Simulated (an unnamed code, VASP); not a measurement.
Two plane-wave programs on Sr2SO

The input INCAR:

```
PREC = Accurate
ENCUT = 520
EDIFF = 1E-6
ISMEAR = 0
SIGMA = 0.05
LREAL = F
LASPH = T
NELM = 100
ALGO = Fast
ISIF = 2
LWAVE = F
LCHARG = T
GGA = CA
LELF = T
LVHAR = T
NBANDS = 24
```

The input KPOINTS:

```
regular mesh
0
Gamma
  8 8 6
```

File POSCAR:

```
Sr2SO
1.0
    4.0432370000      0.0000000000      0.0000000000
    0.0000000000      4.0432370000      0.0000000000
    0.0000000000      0.0000000000      5.7180000000
Sr S O
2 1 1
Direct
    0.0000000000      0.0000000000      0.0000000000
    0.5000000000      0.5000000000      0.5000000000
    0.0000000000      0.0000000000      0.5000000000
    0.4693948965      0.4693948965      0.0000000000
```

Input for the unnamed code:

```yaml
crystal:
  lattice:
    - [4.043237, 0.0, 0.0]
    - [0.0, 4.043237, 0.0]
    - [0.0, 0.0, 5.718]
  atoms:
    - { symbol: Sr, position: [0.0, 0.0, 0.0] }
    - { symbol: Sr, position: [0.5, 0.5, 0.5] }
    - { symbol: S, position: [0.0, 0.0, 0.5] }
    - { symbol: O, position: [0.4693948965, 0.4693948965, 0.0] }
basis:
  ecutwfc: 420
kpoints:
  mp_grid: { grid: [8, 8, 6] }
hamiltonian:
  xc: lda
scf:
  occupations: { method: gaussian, width: 0.05 }
output:
  forces: true
  stress: true
  eigenvalues: true
```

Change from the starting cell: all O atoms moved +0.175 Å, as atom 4 towards its neighbour atom 1 (Sr) at 2.859 Å.

Alike in both runs: task single point; functional LDA; k mesh 8 × 8 × 6; occupations gaussian, width 0.05 eV; no spin polarisation.

```csv
,VASP,unnamed code
version,VASP 6.6.1,unnamed code
potentials or method,"VASP PAW LDA potentials, release 64 (Sr_sv, S, O)","scalar-relativistic, plane waves, PAW"
plane-wave cutoff (eV),520,420
valence electrons in the cell,32,32
```

The unnamed code gave:

| Item | Value |
| --- | --- |
| gap on the k mesh at the Fermi level (eV) | 2.21 |
| least direct gap on the mesh (eV) | 2.21 |
| pressure (GPa) | -4.6 |
| largest component of the traceless stress (GPa) | 0.10 |
| rms of the force components (eV/Å) | 0.097 |

Task: Estimate VASP's values.

Result: gap on the k mesh at the Fermi level (eV): 2.18; least direct gap on the mesh (eV): 2.18; pressure (GPa): -4.4; largest component of the traceless stress (GPa): 0.11; rms of the force components (eV/Å): 0.094.

Atom by atom the forces differ by 0.004 eV/Å (rms over components).

A k mesh can miss the band edges.

Cost of the runs:

- unnamed code: 6.7 s of wall time on 1 thread (processor not recorded), started by `dft run input.yaml --threads 1 --pin off --max-ram 1228MiB --backend cpu --events-out ev --progress --plain --runs-dir out`.

Each run was timed once on a shared host, so it is rough. A time includes anything else that the run computed. The unnamed code was a development build. These times show the scale of the cost.
